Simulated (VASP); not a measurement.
# Pb₃HTe₃O: adsorption on a surface

Pb₃HTe₃O, slab, 8 atoms in the cell. RPBE; PAW potentials Pb_d, Te, O, H (PBE set).

Crystal: TePb, Fm-3m; Vacuum (Å): 16; k-point spacing in the plane (1/Å): 0.3; Face: (1 0 0); Atomic planes: 3; Dipole correction: yes; Starting cell: bulk cell relaxed first with the same functional; Adsorbate: OH; Site: fourfold hollow; Surface cell: 1, 1; Vacuum around the gas molecule (Å): 13.

## Input

INCAR.step1:
```
SYSTEM = Te3HPb3O
PREC = Accurate
ENCUT = 725
EDIFF = 1E-6
ISMEAR = 0
SIGMA = 0.01
LREAL = .False.
LASPH = .True.
ALGO = Normal
NELM = 120
LWAVE = .False.
LCHARG = .False.
GGA = RP
IBRION = 2
NSW = 40
EDIFFG = -0.01
ISYM = 0
```

INCAR.step3:
```
SYSTEM = Te3HPb3O
PREC = Accurate
ENCUT = 725
EDIFF = 1E-6
ISMEAR = 0
SIGMA = 0.02
LREAL = Auto
LASPH = .True.
ALGO = Normal
NELM = 120
LWAVE = .False.
LCHARG = .False.
GGA = RP
KPAR = 4
LVHAR = .True.
LVACPOTAV = .True.
LDIPOL = .True.
IDIPOL = 3
DIPOL = 0.5 0.5 0.5
AMIN = 0.01
```

INCAR.step4, as INCAR.step3 but for:
```
+ ISPIN = 2
+ MAGMOM = 0 0 0 0 0 0 1 1
```

KPOINTS.step1:
```
Automatic mesh
0
Gamma
  1 1 1
  0 0 0
```

KPOINTS.step3:
```
Automatic mesh
0
Gamma
  5 5 1
  0 0 0
```

POSCAR.step1:
```
H2O
1.0
   14.5200000000      0.0000000000      0.0000000000
    0.0000000000     14.8200000000      0.0000000000
    0.0000000000      0.0000000000     15.1200000000
O H
1 2
Direct
    0.5000000000      0.5000000000      0.4804894180
    0.5523415978      0.5000000000      0.5195105820
    0.4476584022      0.5000000000      0.5195105820
```

POSCAR.step2:
```
H
1.0
   13.7500000000      0.0000000000      0.0000000000
    0.0000000000     14.0500000000      0.0000000000
    0.0000000000      0.0000000000     14.3500000000
H
2
Direct
    0.5000000000      0.5000000000      0.4738675958
    0.5000000000      0.5000000000      0.5261324042
```

POSCAR.step3:
```
TePb
1.0
    4.6963974955      0.0000000000      0.0000000000
    0.0000000000      4.6963974955      0.0000000000
    0.0000000000      0.0000000000     22.6417090326
Pb Te
3 3
Direct
    0.2500000000      0.2500000000      0.3533302185
    0.7500000000      0.7500000000      0.5000000000
    0.2500000000      0.2500000000      0.6466697815
    0.7500000000      0.7500000000      0.3533302185
    0.2500000000      0.2500000000      0.5000000000
    0.7500000000      0.7500000000      0.6466697815
```

POSCAR.step4:
```
Te3HPb3O
1.0
    4.6963974955      0.0000000000      0.0000000000
    0.0000000000      4.6963974955      0.0000000000
    0.0000000000      0.0000000000     24.1017090327
Pb Te O H
3 3 1 1
Direct
    0.2500000000      0.2500000000      0.3319266691
    0.7500000000      0.7500000000      0.4697116914
    0.2500000000      0.2500000000      0.6074967137
    0.7500000000      0.7500000000      0.3319266691
    0.2500000000      0.2500000000      0.4697116914
    0.7500000000      0.7500000000      0.6074967137
    0.7500000000      0.2500000000      0.6303166722
    0.8245252080      0.2500000000      0.6680733309
```

Commands (each step's output is kept before the next begins):
```
cat potpaw_PBE.64/O/POTCAR potpaw_PBE.64/H/POTCAR > POTCAR
cp INCAR.step1 INCAR
cp KPOINTS.step1 KPOINTS
cp POSCAR.step1 POSCAR
mpirun -np 4 vasp_gam > vasp.out
cat potpaw_PBE.64/H/POTCAR > POTCAR
rm WAVECAR CHG
cp POSCAR.step2 POSCAR
mpirun -np 4 vasp_gam > vasp.out
cat potpaw_PBE.64/Pb_d/POTCAR potpaw_PBE.64/Te/POTCAR > POTCAR
rm WAVECAR CHG
cp INCAR.step3 INCAR
cp KPOINTS.step3 KPOINTS
cp POSCAR.step3 POSCAR
mpirun -np 4 vasp_std > vasp.out
cat potpaw_PBE.64/Pb_d/POTCAR potpaw_PBE.64/Te/POTCAR potpaw_PBE.64/O/POTCAR potpaw_PBE.64/H/POTCAR > POTCAR
rm WAVECAR CHG
cp INCAR.step4 INCAR
cp POSCAR.step4 POSCAR
mpirun -np 4 vasp_std > vasp.out
```

## Result

- Adsorption energy (eV per adsorbate): 2.65
- Height over the top plane (Å): 0.55
- Shortest bond to the surface (Å): 2.41
- Moved sideways (Å): 0.00

Limits: OH on the (100) face, one per 1×1 surface cell, energies counted from the clean slab and H₂O less half an H₂ molecule; the atoms keep their starting positions, so the number serves for convergence, not as the relaxed result.

VASP 6.6.1 took 1407 s on 4 cores (AMD EPYC 7R43 (Zen 3)), a shared host.
